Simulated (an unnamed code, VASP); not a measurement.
# Cross-check of H8C4O3 (liquid ethyl methyl carbonate at 300 K) between VASP and the unnamed code

Aim: how closely do two programs agree when they are given the same cell, functional and k mesh? Of the first pair: The cell is taken from a series of runs on this material, whose earlier steps may have relaxed, scaled, displaced or heated it; both programs get it as it stands.

Program: the unnamed code. Level of theory: plane waves, with VASP 6.6.1 beside it; PBE with D4. Results are calculated unless marked as measured.

### Step 1. Set-up

The cell holds 120 atoms: 32 C, 24 O and 64 H. Its edges and angles: a = 11.104 Å, b = 11.104 Å, c = 11.104 Å, α = 90.0°, β = 90.0°, γ = 90.0°. As first built, before any earlier steps moved the atoms or strained the cell (in the runner's words): 8 ethyl methyl carbonate placed at random, at 1.01 g/cm^3; overlaps pushed apart, then 10 ps at 450 K with MMFF94 bonds, angles, torsions, charges and radii (Halgren, J. Comput. Chem. 17, 490 (1996)) in harmonic and 12-6 forms. Snapshot after 20 ps at 300 K and fixed volume.

### Step 2. VASP: single point, PBE with D4, pair 1

A single point takes one fixed geometry, so differences don't come from the geometry; what else differs is listed under the comparison.

Lines of VASP's logs that name or quote its potential files are left out.

Input file INCAR:

```
SYSTEM = H8C4O3
PREC = Accurate
ENCUT = 600
EDIFF = 1E-06
NELM = 120
ISMEAR = 0
SIGMA = 0.01
LREAL = Auto
ALGO = Normal
GGA = PE
IVDW = 13
NBANDS = 256
LORBIT = 11
LWAVE = .FALSE.
LCHARG = .FALSE.
ISIF = 2
LASPH = .TRUE.
GGA_COMPAT = .FALSE.
EFERMI = MIDGAP
NCORE = 4
```

Input file POSCAR:

```
H8C4O3
1.0
   11.1044300000      0.0000000000      0.0000000000
    0.0000000000     11.1044300000      0.0000000000
    0.0000000000      0.0000000000     11.1044300000
C O H
32 24 64
Direct
    0.7128300000      0.3477200000      0.7254900000
    0.8001400000      0.3050700000      0.8213500000
    0.6559200000      0.1961600000      0.9371300000
    0.5083200000      0.0708500000      0.0216500000
    0.1588200000      0.7953100000      0.8363000000
    0.1423700000      0.9243200000      0.7999300000
    0.0844800000      0.0526500000      0.9657700000
    0.0148400000      0.1800400000      0.0964500000
    0.0898900000      0.5413400000      0.0759500000
    0.1503500000      0.5733800000      0.1957300000
    0.2545800000      0.3941900000      0.2418500000
    0.3538800000      0.2281800000      0.2998900000
    0.0378400000      0.5753400000      0.5781100000
    0.9321600000      0.5880300000      0.4870400000
    0.7995700000      0.4815300000      0.3656100000
    0.6814800000      0.3578300000      0.2421700000
    0.1680700000      0.8795300000      0.3696000000
    0.2975400000      0.8877000000      0.3353800000
    0.3891300000      0.9807600000      0.5002600000
    0.4617800000      0.0829400000      0.6690800000
    0.4457900000      0.6040300000      0.4594700000
    0.4169100000      0.6034100000      0.5913200000
    0.5188900000      0.6264500000      0.7743800000
    0.6146100000      0.5888400000      0.9586700000
    0.9486500000      0.1570800000      0.4949200000
    0.0612000000      0.2246800000      0.5164000000
    0.1887900000      0.2719000000      0.6828000000
    0.2895800000      0.3436600000      0.8439500000
    0.7762400000      0.8599600000      0.8255100000
    0.8033100000      0.8277900000      0.6940900000
[... 84 atom lines left out ...]
    0.7805500000      0.9581600000      0.8327000000
    0.7846300000      0.7352600000      0.6806800000
    0.8940000000      0.8481600000      0.6729800000
    0.5742300000      0.8769200000      0.2668700000
    0.6751600000      0.0041100000      0.2901200000
    0.7253800000      0.8510600000      0.2774300000
```

Input file KPOINTS:

```
Automatic mesh
0
Gamma
1 1 1
0 0 0
```

Potentials, in the order of the species: C, O and H (PBE family, release 64).

Launch:

```
> mpirun -np 16 vasp_gam
```

Numbers of over 12 decimals in the logs are rounded to 6 here.

Output:

```text
[banner, memory and clock lines left out]
running   16 mpi-ranks, on    1 nodes
[...]
LDA part: xc-table for (Slater+PW92), standard interpolation
 POSCAR, INCAR and KPOINTS ok, starting setup
[...]
entering main loop
       N       E                     dE             d eps       ncg     rms          rms(c)
DAV:   1     0.269394363034E+04    0.26939E+04   -0.19056E+05   520   0.136E+03
DAV:   2    -0.430307165348E+03   -0.31243E+04   -0.29386E+04   648   0.303E+02
DAV:   3    -0.738107465093E+03   -0.30780E+03   -0.30514E+03   648   0.982E+01
DAV:   4    -0.744968759016E+03   -0.68613E+01   -0.68299E+01   648   0.162E+01
[...]
DAV:  18    -0.684660941385E+03    0.67213E-05   -0.15415E-05   600   0.112E-02    0.478E-03
DAV:  19    -0.684660938030E+03    0.33548E-05   -0.36964E-06   600   0.658E-03    0.249E-03
DAV:  20    -0.684660937333E+03    0.69689E-06   -0.14149E-06   472   0.370E-03
   1 F= -.68961634E+03 E0= -.68961634E+03  d E =0.000000E+00
```

From OUTCAR (step 2):

```text
  FREE ENERGIE OF THE ION-ELECTRON SYSTEM (eV)
  ---------------------------------------------------
  free  energy   TOTEN  =      -689.6163423352 eV

  energy  without entropy=     -689.6163423352  energy(sigma->0) =     -689.61634234
```

The run ends at a pressure of 0.86 GPa, with forces up to 4.3 eV/Å.

### Step 3. The unnamed code: single point, PBE with D4, pair 1

The unnamed code runs on its default PAW (the set named soft_2) files.

The same cell, functional and mesh now go to the unnamed code, which takes its cutoff from its data sets.

Input file input.yaml:

```yaml
crystal:
  lattice:
    - [11.10443, 0.0, 0.0]
    - [0.0, 11.10443, 0.0]
    - [0.0, 0.0, 11.10443]
  atoms:
    - { symbol: C, position: [0.71283, 0.34772, 0.72549] }
    - { symbol: C, position: [0.80014, 0.30507, 0.82135] }
    - { symbol: O, position: [0.75981, 0.19042, 0.87179] }
    - { symbol: C, position: [0.65592, 0.19616, 0.93713] }
    - { symbol: O, position: [0.60198, 0.28798, 0.9576] }
    - { symbol: O, position: [0.62295, 0.08331, 0.96741] }
    - { symbol: C, position: [0.50832, 0.07085, 0.02165] }
    - { symbol: H, position: [0.6274, 0.36926, 0.76716] }
    - { symbol: H, position: [0.75786, 0.42491, 0.67851] }
    - { symbol: H, position: [0.70682, 0.27141, 0.65872] }
    - { symbol: H, position: [0.81714, 0.37315, 0.89386] }
    - { symbol: H, position: [0.88464, 0.27965, 0.77071] }
    - { symbol: H, position: [0.53006, 0.04031, 0.11192] }
    - { symbol: H, position: [0.45283, 0.15667, 0.01645] }
    - { symbol: H, position: [0.44842, 0.99981, 0.98745] }
    - { symbol: C, position: [0.15882, 0.79531, 0.8363] }
    - { symbol: C, position: [0.14237, 0.92432, 0.79993] }
    - { symbol: O, position: [0.05296, 0.97576, 0.87483] }
    - { symbol: C, position: [0.08448, 0.05265, 0.96577] }
    - { symbol: O, position: [0.1866, 0.07233, 0.99741] }
    - { symbol: O, position: [0.98333, 0.10674, 0.00019] }
    - { symbol: C, position: [0.01484, 0.18004, 0.09645] }
    - { symbol: H, position: [0.07748, 0.74233, 0.82022] }
    - { symbol: H, position: [0.23149, 0.75711, 0.77884] }
    - { symbol: H, position: [0.19179, 0.77815, 0.92607] }
    - { symbol: H, position: [0.11936, 0.93322, 0.70477] }
    - { symbol: H, position: [0.22864, 0.96498, 0.8023] }
    - { symbol: H, position: [0.06044, 0.11857, 0.16348] }
    - { symbol: H, position: [0.07858, 0.25358, 0.07166] }
    - { symbol: H, position: [0.92942, 0.21671, 0.13041] }
[... 84 atom lines left out ...]
    - { symbol: H, position: [0.78055, 0.95816, 0.8327] }
    - { symbol: H, position: [0.78463, 0.73526, 0.68068] }
    - { symbol: H, position: [0.894, 0.84816, 0.67298] }
    - { symbol: H, position: [0.57423, 0.87692, 0.26687] }
    - { symbol: H, position: [0.67516, 0.00411, 0.29012] }
    - { symbol: H, position: [0.72538, 0.85106, 0.27743] }
kpoints:
  mp_grid: { grid: [1, 1, 1] }
hamiltonian:
  xc: pbe
  dispersion: d4
scf:
  occupations: { method: fixed }
output:
  forces: true
  stress: true
  populations: true
  dos:
    method: { smearing: { sigma: 0.15 } }
    de: 0.1
    projected: { site_lists: { C: [C], H: [H], O: [O] } }
  eigenvalues: true
```

Launch:

```
> dft run input.yaml --threads 4 --pin off --max-ram 8192MiB --backend cpu --events-out ev --progress --plain --runs-dir out
```

Output:

```text
Engine: dft, x86_64-unknown-linux-gnu
Pseudopotentials: kind: paw
Pseudopotential: C, paw, valence charge 4, recommended cutoff 420 eV (normal), C.paw
Pseudopotential: O, paw, valence charge 6, recommended cutoff 420 eV (normal), O.paw
Pseudopotential: H, paw, valence charge 1, recommended cutoff 420 eV (normal), H.paw
Functional definition: PBE
  parameter kappa = 0.804
  parameter beta = 0.066725
  exchange = pbe_x(kappa = kappa, mu = beta*pi^2/3)
  correlation = pbe_c(beta = beta)
Crystal: 120 atoms, lattice volume = 1369.269 Å³
Basis set: ecut = 420 eV, 26865 PW (Γ), exchange–correlation on 150×150×150 points (8 copies of the dense FFT grid, shifted against one another)
Bands: 288, of which v1, the nominal top of the filled ones, is band 168 counted from 1 (167 counted from 0)
Symmetry: 1 space group operations
Space group: P1 (ITA 1), of the structure as read, at distance tolerance 1.1e-4 Å
k-points: 1
Non-local potential: C, projectors of the file, l = 0: 2, l = 1: 2, l = 2: 1
Non-local potential: O, projectors of the file, l = 0: 2, l = 1: 2, l = 2: 1
Non-local potential: H, projectors of the file, l = 0: 2, l = 1: 1
PAW form: soft (Blöchl's): semilocal exchange-correlation on the pseudo side does not see the compensation charge
PAW one-centre angular grid: C, 110 points (default); XC on 64 Gauss nodes
PAW one-centre angular grid: O, 110 points (default); XC on 64 Gauss nodes
PAW one-centre angular grid: H, 110 points (default); XC on 64 Gauss nodes
Initial density: superposition of atomic densities (neutral atoms: chi_scale 0, normalization atom), corrected by the library's trained network
Initial wavefunctions: pseudopotential atomic-orbital guess
Functional: x = pbe(κ = 0.804, μ = 0.219515), c = pbe(β = 0.066725)
SCF iter   1: F=—  HF=-22664.182696 eV  |F-HF|=—  |Δ(HF+E_count)|=         —  Δρ=4.30e-3  dr2=2.89e-1  ethr=1.77e-3  ⟨swp⟩=5.0  Hψ=1005  notcnv=0  defer=117
preconditioner: auto → Resta (q_TF=auto, 2.159 Å⁻¹)  ε∞=2.3  [insulator: Δε(μ)=5.431 eV  Ē_g=15.843 eV  n_scr=250 (ndim 8)  ℏωp=18.0 eV  f_vac=0.295  ε∞_Penn≈2.3]
SCF iter   2: F=—  HF=-22664.146954 eV  |F-HF|=—  |Δ(HF+E_count)|=   3.57e-2  Δρ=2.15e-3  dr2=6.76e-2  ethr=8.60e-5  ⟨swp⟩=3.0  Hψ=502  notcnv=0  defer=118
SCF iter   3: F=—  HF=-22664.152795 eV  |F-HF|=—  |Δ(HF+E_count)|=   5.84e-3  Δρ=1.42e-3  dr2=2.95e-2  ethr=2.01e-5  ⟨swp⟩=3.0  Hψ=343  notcnv=0  defer=118
SCF iter   4: F=—  HF=-22664.148807 eV  |F-HF|=—  |Δ(HF+E_count)|=   3.99e-3  Δρ=3.94e-4  dr2=2.69e-3  ethr=8.79e-6  ⟨swp⟩=3.0  Hψ=343  notcnv=0  defer=118
SCF iter   5: F=—  HF=-22664.148624 eV  |F-HF|=—  |Δ(HF+E_count)|=   1.83e-4  Δρ=1.65e-4  dr2=4.45e-4  ethr=7.99e-7  ⟨swp⟩=2.0  Hψ=326  notcnv=0  defer=118
SCF iter   6: F=—  HF=-22664.148564 eV  |F-HF|=—  |Δ(HF+E_count)|=   6.06e-5  Δρ=8.88e-5  dr2=9.54e-5  ethr=1.32e-7  ⟨swp⟩=2.0  Hψ=344  notcnv=0  defer=118
SCF iter   7: F=—  HF=-22664.147260 eV  |F-HF|=—  |Δ(HF+E_count)|=   1.30e-3  Δρ=2.47e-5  dr2=7.48e-6  ethr=2.84e-8  ⟨swp⟩=2.0  Hψ=456  notcnv=0  defer=118
SCF iter   8: F=—  HF=-22664.147258 eV  |F-HF|=—  |Δ(HF+E_count)|=   1.27e-6  Δρ=1.40e-5  dr2=2.40e-6  ethr=2.23e-9  ⟨swp⟩=2.0  Hψ=339  notcnv=0  defer=118
SCF iter   9: F=—  HF=-22664.147258 eV  |F-HF|=—  |Δ(HF+E_count)|=   6.09e-7  Δρ=4.04e-6  dr2=2.18e-7  ethr=7.13e-10  ⟨swp⟩=2.0  Hψ=339  notcnv=0  defer=118
SCF iter  10: F=-22664.147258 eV  HF=-22664.147258 eV  |F-HF|=1.76e-8  |Δ(HF+E_count)|=   5.79e-8  Δρ=1.50e-6  dr2=3.13e-8  ethr=2.98e-11  ⟨swp⟩=16.0  Hψ=2006  notcnv=0
SCF 1 converged in 10 iterations: F = -22664.147258 eV  dr2 = 3.13e-8
  greatest PAW one-centre occupation: 0.879 electrons in one spin orbital (limit 2), on the O atom at site 49 (counted from 0), in its partial waves of l = 0
SCF converged after 10 iterations
Free energy (F): -22664.147258 eV
Harris-Foulkes:  -22664.147258 eV  (|F-HF|=1.76e-8)
Internal energy: -22664.147258 eV  (E = F + TS)
E sigma→0 (E₀):  -22664.147258 eV
Fermi energy:    -2.032564 eV
--- Per-component energies (eV) ---
  E_band       = -3018.229890
  E_kinetic    = 8004.128525
  E_local      = -30225.367820  (includes V_loc(G=0)·N_el)
  E_nonlocal   = 2132.218645
  E_hartree    = 11537.644945
  E_xc         = -3863.394270
  E_vxc        = -4876.481708  (∫ρ·V_xc dr)
  E_paw        = -7015.516792  (= ΣΔE_a)
  E_vpaw       = -1127.988935  (= ΣTr[D̂ρ^β])
  E_aug_tail   = -0.028944  (compensation charges beyond the density's cutoff)
  E_ewald      = -3228.873454
  E_disp       = -4.958092  (pairwise vdW)
  E_smearing   = -0.000000  (= −TS)
  E_closure    = 0.000000  (closes the sum)
  Σ components = -22664.147258   (vs F -22664.147258, Δ=0.00e0)
--- Forces (eV/Å), atoms counted from 1 ---
  atom   1  C      1.07999304    -0.45340598    -0.71971104
  atom   2  C      0.71043541    -0.27352945    -0.62024661
  atom   3  O     -0.44208945    -0.16232198     0.68289485
[...]
atom  66  O     -0.34083251    -0.46289848     0.43740936
  atom  67  C     -1.38298293     1.64150175    -0.07063773
  atom  68  H     -0.14564389     0.21985707     0.30145507
  atom  69  H     -0.20178807    -0.24324586     0.15984687
  atom  70  H     -0.59952851    -0.21003231    -0.31652927
  atom  71  H      0.32674670     0.22399584    -0.84759135
  atom  72  H      0.12633870     0.12889408    -0.22196966
  atom  73  H     -0.28778691    -0.12255870    -0.20557431
  atom  74  H      1.54846130    -0.57199301    -0.69881763
  atom  75  H      0.26462694    -0.81115920     0.12033189
  atom  76  C      0.77363358    -0.86698529     0.62704238
  atom  77  C     -0.60847246     1.16314153     0.16917180
  atom  78  O     -0.28527954     0.27101603     1.01987616
  atom  79  C     -0.62631974    -0.55307437     0.91288626
  atom  80  O      1.21791359    -0.30252427    -0.94234520
  atom  81  O      0.01461688     0.45277537    -1.12125104
  atom  82  C     -2.41620795     0.69656809     0.75498681
  atom  83  H     -1.15441332     0.27898513    -0.69215975
  atom  84  H      0.14568292     0.58358139    -0.37467362
  atom  85  H      0.19427813     0.07534117     0.22702308
  atom  86  H     -0.09616505    -0.78351148     0.11660926
[...]
atom 113  H      0.98137678     0.21623170    -0.26827721
  atom 114  H     -0.33139613     0.48966515    -0.30079007
  atom 115  H      0.23501954    -0.02996734     0.43670468
  atom 116  H      0.20038065    -1.50108459    -0.16926412
  atom 117  H      1.04697000     0.58886798    -0.72090198
  atom 118  H     -0.59790893     0.30145162     0.44579960
  atom 119  H     -0.05722869     0.28410701    -0.55707975
  atom 120  H      0.30172247     0.16866449     0.46702467
  max |Σ_I F_I| component: 1.33e-4 eV/Å
--- Stress (GPa, compression-positive) ---
       -0.182450       0.312394      -0.140088
        0.312394       1.480728       0.101131
       -0.140088       0.101130       0.596494
  P = ⅓ Tr σ = 0.6316 GPa (6.316 kbar)
--- Band table (eV) ---
  k-point 0: bands = [... 164 lower, -2.1061, -2.0905, -2.0779, -2.0326, 3.3920, 3.8093, 3.9154, 3.9309, ... 116 higher]
--- Löwdin populations: 120 sites ---
  site symbol       q [e]
     0      C      4.4417
     1      C      4.0405
     2      O      6.2780
     3      C      3.3060
     4      O      6.4353
     5      O      6.2609
     6      C      4.2319
     7      H      0.7991
     8      H      0.8075
     9      H      0.8282
    10      H      0.8223
    11      H      0.7929
    12      H      0.8004
    13      H      0.8047
    14      H      0.7815
    15      C      4.4599
    16      C      4.0598
    17      O      6.2825
    18      C      3.2913
    19      O      6.4394
    20      O      6.2327
    21      C      4.1963
    22      H      0.8263
    23      H      0.7961
[...]
112      H      0.8310
   113      H      0.8115
   114      H      0.7890
   115      H      0.8068
   116      H      0.8020
   117      H      0.7898
   118      H      0.7921
   119      H      0.7805
  spilling = 0.013720 (of n_electrons = 336.000000)
```

Run time: 22 s. Hardware: 4 threads of Intel Xeon Platinum 8175M at 2.50GHz (Skylake/Cascade Lake), shared host; peak memory 1.5 GiB.

In the SCF lines HF is the Harris–Foulkes energy and dr2 the Hartree energy of the density residual, in eV; the loop may stop once dr2 is under the threshold and the program's other checks hold. Hψ counts applications of the Hamiltonian.

### Step 4. Comparison

Known differences besides the potentials themselves: fixed occupations in the unnamed code, narrow Gaussian smearing in VASP; the cutoff is 420 eV in the unnamed code and 600 eV in VASP (PREC = Accurate, projectors in real space). Total energies have different zeros and are not compared.

Compared:

| quantity | unnamed code | VASP | difference |
| --- | --- | --- | --- |
| pressure (GPa) | 0.63 | 0.86 | -0.23 |
| gap on the k mesh (eV) | 5.425 | 5.436 | -0.012 |

Forces on 10 of the 120 atoms, those with the largest forces and the largest differences (eV/Å; atoms numbered as in POSCAR):

| atom | unnamed code x, y, z | VASP x, y, z |
| --- | --- | --- |
| C7 | -0.066, -1.124, -3.006 | -0.370, -1.227, -3.123 |
| C12 | 2.301, -1.013, -0.666 | 2.310, -1.135, -0.613 |
| C24 | -2.416, 0.697, 0.755 | -2.389, 0.681, 0.888 |
| C27 | -0.443, 0.703, -3.454 | -0.642, 0.585, -3.346 |
| C28 | 3.428, -1.564, 1.855 | 3.525, -1.496, 1.949 |
| C30 | -1.649, 0.129, 2.377 | -1.568, 0.077, 2.459 |
| O34 | -0.644, 0.651, 0.577 | -0.896, 1.081, 0.675 |
| O40 | -0.854, -1.813, 0.381 | -1.310, -2.000, 0.532 |
| O42 | -0.369, -2.671, -1.073 | -0.305, -2.759, -1.076 |
| O43 | -0.392, 0.533, 0.310 | -0.750, 0.910, 0.292 |

The forces differ by 92 meV/Å r.m.s., which is 11.1 % of the r.m.s. force of 0.833 eV/Å (both taken over all components). A gap on the mesh is an upper bound, since the band edges may lie between its points.

### Step 5. The unnamed code: single point, PBE with D4, pair 2

A single point takes one fixed geometry, so differences don't come from the geometry; what else differs is listed under the comparison.

The cell is taken from a series of runs on this material, whose earlier steps may have relaxed, scaled, displaced or heated it; both programs get it as it stands.

Input file input.yaml:

```yaml
crystal:
  lattice:
    - [11.10443, 0.0, 0.0]
    - [0.0, 11.10443, 0.0]
    - [0.0, 0.0, 11.10443]
  atoms:
    - { symbol: C, position: [0.80856, 0.37833, 0.74746] }
    - { symbol: C, position: [0.81646, 0.26004, 0.81443] }
    - { symbol: O, position: [0.69759, 0.2042, 0.82458] }
    - { symbol: C, position: [0.64267, 0.21316, 0.93132] }
    - { symbol: O, position: [0.68082, 0.26157, 0.02217] }
    - { symbol: O, position: [0.53516, 0.15694, 0.92198] }
    - { symbol: C, position: [0.46656, 0.15362, 0.03239] }
    - { symbol: H, position: [0.75419, 0.4442, 0.79692] }
    - { symbol: H, position: [0.89978, 0.41452, 0.73535] }
    - { symbol: H, position: [0.76905, 0.36673, 0.65763] }
    - { symbol: H, position: [0.85306, 0.27154, 0.90527] }
    - { symbol: H, position: [0.8711, 0.19391, 0.76587] }
    - { symbol: H, position: [0.51444, 0.10115, 0.10115] }
    - { symbol: H, position: [0.45116, 0.24509, 0.06624] }
    - { symbol: H, position: [0.38093, 0.11062, 0.00964] }
    - { symbol: C, position: [0.235, 0.85236, 0.85684] }
    - { symbol: C, position: [0.17373, 0.9626, 0.80561] }
    - { symbol: O, position: [0.05985, 0.98788, 0.86619] }
    - { symbol: C, position: [0.06774, 0.04787, 0.9703] }
    - { symbol: O, position: [0.1594, 0.08219, 0.02029] }
    - { symbol: O, position: [0.95471, 0.06445, 0.01122] }
    - { symbol: C, position: [0.94618, 0.12751, 0.12452] }
    - { symbol: H, position: [0.17573, 0.77346, 0.85297] }
    - { symbol: H, position: [0.31536, 0.8314, 0.80335] }
    - { symbol: H, position: [0.26294, 0.86721, 0.95048] }
    - { symbol: H, position: [0.148, 0.94963, 0.71136] }
    - { symbol: H, position: [0.23115, 0.04257, 0.81227] }
    - { symbol: H, position: [0.97634, 0.06872, 0.19803] }
    - { symbol: H, position: [0.00088, 0.20967, 0.12411] }
    - { symbol: H, position: [0.85076, 0.14983, 0.13431] }
[... 84 atom lines left out ...]
    - { symbol: H, position: [0.63052, 0.92792, 0.90423] }
    - { symbol: H, position: [0.83833, 0.78579, 0.78599] }
    - { symbol: H, position: [0.81578, 0.94342, 0.77207] }
    - { symbol: H, position: [0.59712, 0.81359, 0.32443] }
    - { symbol: H, position: [0.71655, 0.91697, 0.35776] }
    - { symbol: H, position: [0.74711, 0.7585, 0.35544] }
kpoints:
  mp_grid: { grid: [1, 1, 1] }
hamiltonian:
  xc: pbe
  dispersion: d4
scf:
  occupations: { method: fixed }
output:
  forces: true
  stress: true
  populations: true
  dos:
    method: { smearing: { sigma: 0.08 } }
    de: 0.1
    projected: { site_lists: { C: [C], H: [H], O: [O] } }
  eigenvalues: true
  write_density: true
  write_potential: true
  volumetric_format: npy
```

Output:

```text
[...]
Crystal: 120 atoms, lattice volume = 1369.269 Å³
Basis set: ecut = 420 eV, 26865 PW (Γ), exchange–correlation on 150×150×150 points (8 copies of the dense FFT grid, shifted against one another)
Bands: 288, of which v1, the nominal top of the filled ones, is band 168 counted from 1 (167 counted from 0)
Symmetry: 1 space group operations
[...]
k-points: 1
[...]
P = ⅓ Tr σ = -0.2585 GPa (-2.585 kbar)
--- Band table (eV) ---
  k-point 0: bands = [... 164 lower, -2.1999, -2.1968, -2.1615, -2.1490, 3.5106, 4.0598, 4.0976, 4.1510, ... 116 higher]
--- Löwdin populations: 120 sites ---
  site symbol       q [e]
     0      C      4.4589
     1      C      4.0496
     2      O      6.2751
     3      C      3.2928
     4      O      6.4572
     5      O      6.2778
     6      C      4.2340
     7      H      0.7972
[...]
116      H      0.7986
   117      H      0.7811
   118      H      0.7980
   119      H      0.7905
  spilling = 0.013862 (of n_electrons = 336.000000)
```

It took 21 s on 4 threads of Intel Xeon Platinum 8175M at 2.50GHz (Skylake/Cascade Lake), shared host; peak memory 1.5 GiB.

(Continued in part 2 of 2.)

[Lines on the potential files, build, host, timing and source positions are cut from VASP's logs without a mark.]

[Logs are printed without paths, hosts, clocks, repeated set-up lines and the standing remarks that a program may print on its own settings, such as how far it seeks lower states.]

[Hosts, paths, dates, database ids (printed as entryN), source tags and the programs' standing remarks are cut or masked in the printed files.]

[VASP runs that did not converge can be left out without a line of their own.]

[The MMFF94 radii named for the starting cell were scaled by 0.96; in molecules described by MMFF94, hydrogen bound to N, O or S took a small fixed 12-6 site in their place.]
